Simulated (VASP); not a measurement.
# MnRh (Pm-3m) in VASP: relaxation of cell and atoms with PBEsol

Aim: the relaxation of cell and atoms of MnRh with PBEsol.

Everything below comes from runs of VASP 6.6.1. Logs are shortened: lines on timing, memory, paths and dates and some standing lists are left out, and cuts for length are marked.

**1. The cell of the first run**

Symmetry: Pm-3m, No. 221, cubic system. Conventional cell: a = 3.033 Å, b = 3.033 Å, c = 3.033 Å, α = 90.00°, β = 90.00°, γ = 90.00°. Within 3.5 Å of Mn (site symmetry m-3m) lie 8 Rh at 2.63 Å and 6 Mn at 3.03 Å. Within 3.5 Å of Rh (site symmetry m-3m) lie 8 Mn at 2.63 Å and 6 Rh at 3.03 Å.

**2. Relaxation of cell and atoms, PBEsol, collinear spin, ferromagnetic start**

File INCAR:

```
ALGO = Normal
EDIFF = 1E-6
EDIFFG = -0.005
ENCUT = 600
GGA = PS
IBRION = 2
ISIF = 3
ISMEAR = 0
ISPIN = 2
LASPH = T
LCHARG = F
LMAXMIX = 4
LORBIT = 11
LREAL = F
LWAVE = F
MAGMOM = 3.81 0.6
NELM = 150
NSW = 70
PREC = Accurate
SIGMA = 0.1
```

File KPOINTS:

```
k-points
0
Gamma
  14 14 14
```

File POSCAR:

```
MnRh
1.0
    3.0326197503      0.0000000000      0.0000000000
    0.0000000000      3.0326197503      0.0000000000
    0.0000000000      0.0000000000      3.0326197503
Mn Rh
1 1
Direct
    0.0000000000      0.0000000000      0.0000000000
    0.5000000000      0.5000000000      0.5000000000
```

Potentials or basis: VASP PAW PBE potentials, release 64 (Mn_pv, Rh_pv).

On the command line:

```sh
cat potpaw_PBE.64/Mn_pv/POTCAR potpaw_PBE.64/Rh_pv/POTCAR > POTCAR
mpirun -np 1 vasp_std > vasp.out
```

OUTCAR:

```text
EDIFF = 1E-6
   EDIFFG = -0.005
   ENCUT = 600
   GGA = PS
   IBRION = 2
   ISIF = 3
   ISMEAR = 0
   ISPIN = 2
   LASPH = T
   LORBIT = 11
   LREAL = F
   NELM = 150
   NSW = 70
   PREC = Accurate

 ion  position               nearest neighbor table
   1  0.000  0.000  0.000-   2 2.63   2 2.63   2 2.63   2 2.63   2 2.63   2 2.63   2 2.63   2 2.63

   2  0.500  0.500  0.500-   1 2.63   1 2.63   1 2.63   1 2.63   1 2.63   1 2.63   1 2.63   1 2.63

  LATTYP: Found a simple cubic cell.
 ALAT       =     3.0326197503

  Lattice vectors:

 A1 = (   3.0326197503,   0.0000000000,   0.0000000000)
 A2 = (   0.0000000000,   3.0326197503,   0.0000000000)
 A3 = (   0.0000000000,   0.0000000000,   3.0326197503)

Analysis of symmetry for initial positions (statically):
=====================================================================
 Subroutine PRICEL returns:
 Original cell was already a primitive cell.

 Routine SETGRP: Setting up the symmetry group for a
 simple cubic supercell.

 Subroutine GETGRP returns: Found 48 space group operations
 (whereof 48 operations were pure point group operations)
 out of a pool of 48 trial point group operations.

The static configuration has the point symmetry O_h .

Analysis of symmetry for dynamics (positions and initial velocities):
=====================================================================
 Subroutine PRICEL returns:
 Original cell was already a primitive cell.

 Routine SETGRP: Setting up the symmetry group for a
 simple cubic supercell.

 Subroutine GETGRP returns: Found 48 space group operations
 (whereof 48 operations were pure point group operations)
 out of a pool of 48 trial point group operations.

The dynamic configuration has the point symmetry O_h .

Analysis of structural, dynamic, and magnetic symmetry:
=====================================================================
 Subroutine PRICEL returns:
 Original cell was already a primitive cell.

 Routine SETGRP: Setting up the symmetry group for a
 simple cubic supercell.

 Subroutine GETGRP returns: Found 48 space group operations
 (whereof 48 operations were pure point group operations)
 out of a pool of 48 trial point group operations.

The overall configuration has the point symmetry O_h .

 Subroutine INISYM returns: Found 48 space group operations
[... 92 lines left out ...]
   LNONCOLLINEAR =      F non collinear calculations
   LSORBIT =      F    spin-orbit coupling
   LASPH  =      T    aspherical Exc in radial PAW
   ENCUT  =  600.0 eV  44.10 Ry    6.64 a.u.   6.06  6.06  6.06*2*pi/ulx,y,z
   NELM   =    150;   NELMIN=  2; NELMDL= -5     # of ELM steps
   EDIFF  = 0.1E-05   stopping-criterion for ELM
   LREAL  =      F    real-space projection
   EDIFFG = -.5E-02   stopping-criterion for IOM
   NSW    =     70    number of steps for IOM
   IBRION =      2    ionic relax: 0-MD 1-quasi-New 2-CG
   NFREE  =      1    steps in history (QN), initial steepest desc. (CG)
   ISIF   =      3    stress and relaxation
   ISYM   =      2    0-nonsym 1-usesym 2-fastsym
   POTIM  = 0.5000    time-step for ionic-motion
   TEBEG  =    0.0;   TEEND  =   0.0 temperature during run
   PSTRESS=    0.0 pullay stress
   NELECT =      28.0000    total number of electrons
   NUPDOWN=      -1.0000    fix difference up-down
   EMIN   =  10.00;   EMAX   =-10.00  energy-range for DOS
   EFERMI =   0.00;   METHOD = LEGACY
   ISMEAR =     0;   SIGMA  =   0.10  broadening in eV -4-tet -1-fermi 0-gaus
   EFERMI_NEDOS =   21; number of points for ismear=-14 and -15
   IALGO  =     38    algorithm
   IMIX   =      4    mixing-type and parameters
     AMIX     =   0.40;   BMIX     =  1.00
     AMIX_MAG =   1.60;   BMIX_MAG =  1.00
  volume/ion in A,a.u.               =      13.95        94.11
  Fermi-wavevector in a.u.,A,eV,Ry     =   1.639241  3.097717 36.560378  2.687112
  Thomas-Fermi vector in A             =   2.730080
   LORBIT       =     11    0 simple, 1 ext, 2 COOP (PROOUT), +10 PAW based schemes
   GGA     = PS    functional components
   LHFCALC =     F    Hartree Fock is set to
   AEXX    =    0.0000 exact exchange contribution
   IVDW    =     0    specifies the selected vdW correction
   LEPSILON=     F    determine dielectric tensor
   LRPA    =     F    only Hartree local field effects (RPA)
 conjugate gradient relaxation of ions
 spin polarized calculation
 Gauss-broadening in eV      SIGMA  =   0.10
  energy-cutoff  :      600.00
  volume of cell :       27.89
 maximum number of plane-waves:       952
   NGX = 13   NGY = 13   NGZ = 13

--------------------------------------- Ionic step        1  -------------------------------------------

 number of electron      28.0000021 magnetization       4.0954451

 Free energy of the ion-electron system (eV)
  ---------------------------------------------------
  ext. energy  EPLUGINS =         0.00000000
  ---------------------------------------------------
  free energy    TOTEN  =       -17.96475804 eV

  energy without entropy =      -17.95709315  energy(sigma->0) =      -17.96092559

 E-fermi :   9.4763     XC(G=0): -13.3394

 val. band max:        9.4752103121   @ k =   0.4286   0.4286   0.0714
 cond. band min:       9.4805811293   @ k =   0.2143   0.1429   0.1429
 fundamental gap:      0.0053708172
 Fermi energy:         9.4762520891

 spin component 1

 k-point     1 :       0.0000    0.0000    0.0000
  band No.  band energies     occupation
      1     -40.0034      1.00000
      2     -40.0034      1.00000
      3     -40.0034      1.00000
      4     -36.8312      1.00000
      5     -36.8312      1.00000
      6     -36.8312      1.00000
[... 1206 lines left out ...]
--------------------------------------- Ionic step        4  -------------------------------------------

 number of electron      27.9999999 magnetization       4.0512312

 Free energy of the ion-electron system (eV)
  ---------------------------------------------------
  ext. energy  EPLUGINS =         0.00000000
  ---------------------------------------------------
  free energy    TOTEN  =       -17.99769010 eV

  energy without entropy =      -17.98984547  energy(sigma->0) =      -17.99376779

 E-fermi :  10.1820     XC(G=0): -13.6145

 val. band max:       10.1793263769   @ k =   0.2857   0.1429   0.1429
 cond. band min:      10.1830361328   @ k =   0.3571   0.3571   0.1429
 fundamental gap:      0.0037097559
 Fermi energy:        10.1819665225

 spin component 1

 k-point     1 :       0.0000    0.0000    0.0000
  band No.  band energies     occupation
      1     -39.3138      1.00000
      2     -39.3138      1.00000
      3     -39.3138      1.00000
      4     -36.2928      1.00000
      5     -36.2928      1.00000
      6     -36.2928      1.00000
[... 1128 lines left out ...]
  FREE ENERGIE OF THE ION-ELECTRON SYSTEM (eV)
  ---------------------------------------------------
  free  energy   TOTEN  =       -17.9976901011 eV

  energy  without entropy=      -17.9898454718  energy(sigma->0) =      -17.99376779

 reached required accuracy - stopping structural energy minimisation

 total charge

# of ion       s       p       d       tot
------------------------------------------
    1        0.365   6.310   4.969  11.644
    2        0.407   6.292   7.164  13.863
--------------------------------------------------
tot          0.772  12.602  12.134  25.507

 magnetization (x)

# of ion       s       p       d       tot
------------------------------------------
    1        0.017   0.016   3.357   3.390
    2       -0.015  -0.010   0.584   0.559
--------------------------------------------------
tot          0.002   0.006   3.941   3.949
```

CONTCAR:

```text
MnRh
   1.00000000000000
     2.9874849747643411   -0.0000000000000000    0.0000000000000000
    -0.0000000000000000    2.9874849747643411    0.0000000000000000
    -0.0000000000000000    0.0000000000000000    2.9874849747643411
  Mn              Rh
     1     1
Direct
     0.0000000000000000    0.0000000000000000    0.0000000000000000
     0.5000000000000000    0.5000000000000000    0.5000000000000000

  0.00000000E+00  0.00000000E+00  0.00000000E+00
  0.00000000E+00  0.00000000E+00  0.00000000E+00
```

Run time: 1.7 min. Hardware: 1 thread of Intel Xeon 6975P-C (Granite Rapids), shared host; peak memory 0.25 GiB.

Results:

```yaml
Free_energy: -17.9977 eV
Relaxed_volume: 13.33 Å³/atom
Relaxed_cell: a = 2.987 Å, b = 2.987 Å, c = 2.987 Å, α = 90.00°, β = 90.00°, γ = 90.00°
Space_group_after_relaxing_to_0.1_Å: Pm-3m (No. 221)
Energy_gained_by_relaxing: 16.5 meV/atom
Ionic_steps: 4
Pressure_after_relaxing: 0.0 GPa
Net_moment: 4.05 μB per cell
Site_moments: Mn +3.39; Rh +0.56 μB
Valence_electrons_inside_the_program's_atomic_spheres: Mn 11.64; Rh 13.86
```

Step by step:
| step | energy change (eV) | largest force (eV/Å) | pressure (GPa) | volume (Å³) |
| --- | --- | --- | --- | --- |
| 1 | 0.0000 | 0.0000 | -8.41 | 27.89 |
| 2 | 0.0395 | 0.0000 | 15.25 | 25.04 |
| 3 | -0.0329 | 0.0000 | -0.12 | 26.69 |
| 4 | -0.0329 | 0.0000 | -0.02 | 26.66 |

Final structure:
```
Mn Rh
1.0
     2.98748    0.00000    0.00000
     0.00000    2.98748    0.00000
     0.00000    0.00000    2.98748
Mn Rh
1 1
Direct
  0.00000 0.00000 0.00000
  0.50000 0.50000 0.50000
```

Levels at points of the mesh, in eV from the Fermi level:
Spin up:
| k point | band 14 | band 15 | band 16 | band 17 | band 18 | band 19 |
| --- | --- | --- | --- | --- | --- | --- |
| (0.00, 0.00, 0.00) | -1.11 | 0.34 | 0.34 | 0.34 | 8.81 | 8.81 |
| (0.50, 0.00, 0.00) | -2.16 | -1.53 | -1.12 | -0.10 | 1.06 | 14.57 |
| (0.50, 0.50, 0.00) | -0.35 | 0.44 | 0.44 | 0.66 | 0.66 | 7.50 |
| (0.50, 0.50, 0.50) | -1.11 | -0.28 | -0.28 | 8.15 | 8.26 | 8.26 |
Spin down:
```csv
k point,band 10,band 11,band 12,band 13,band 14,band 15
"(0.00, 0.00, 0.00)",-1.60,-1.60,-1.60,1.55,1.55,2.60
"(0.50, 0.00, 0.00)",-2.08,-2.08,-0.82,-0.26,0.69,0.69
"(0.50, 0.50, 0.00)",-3.01,0.32,0.85,0.89,0.89,1.79
"(0.50, 0.50, 0.50)",-1.00,-1.00,-1.00,0.40,0.40,2.59
```

Caveat: the PAW data sets were made with another functional, which shifts forces and pressure a little.
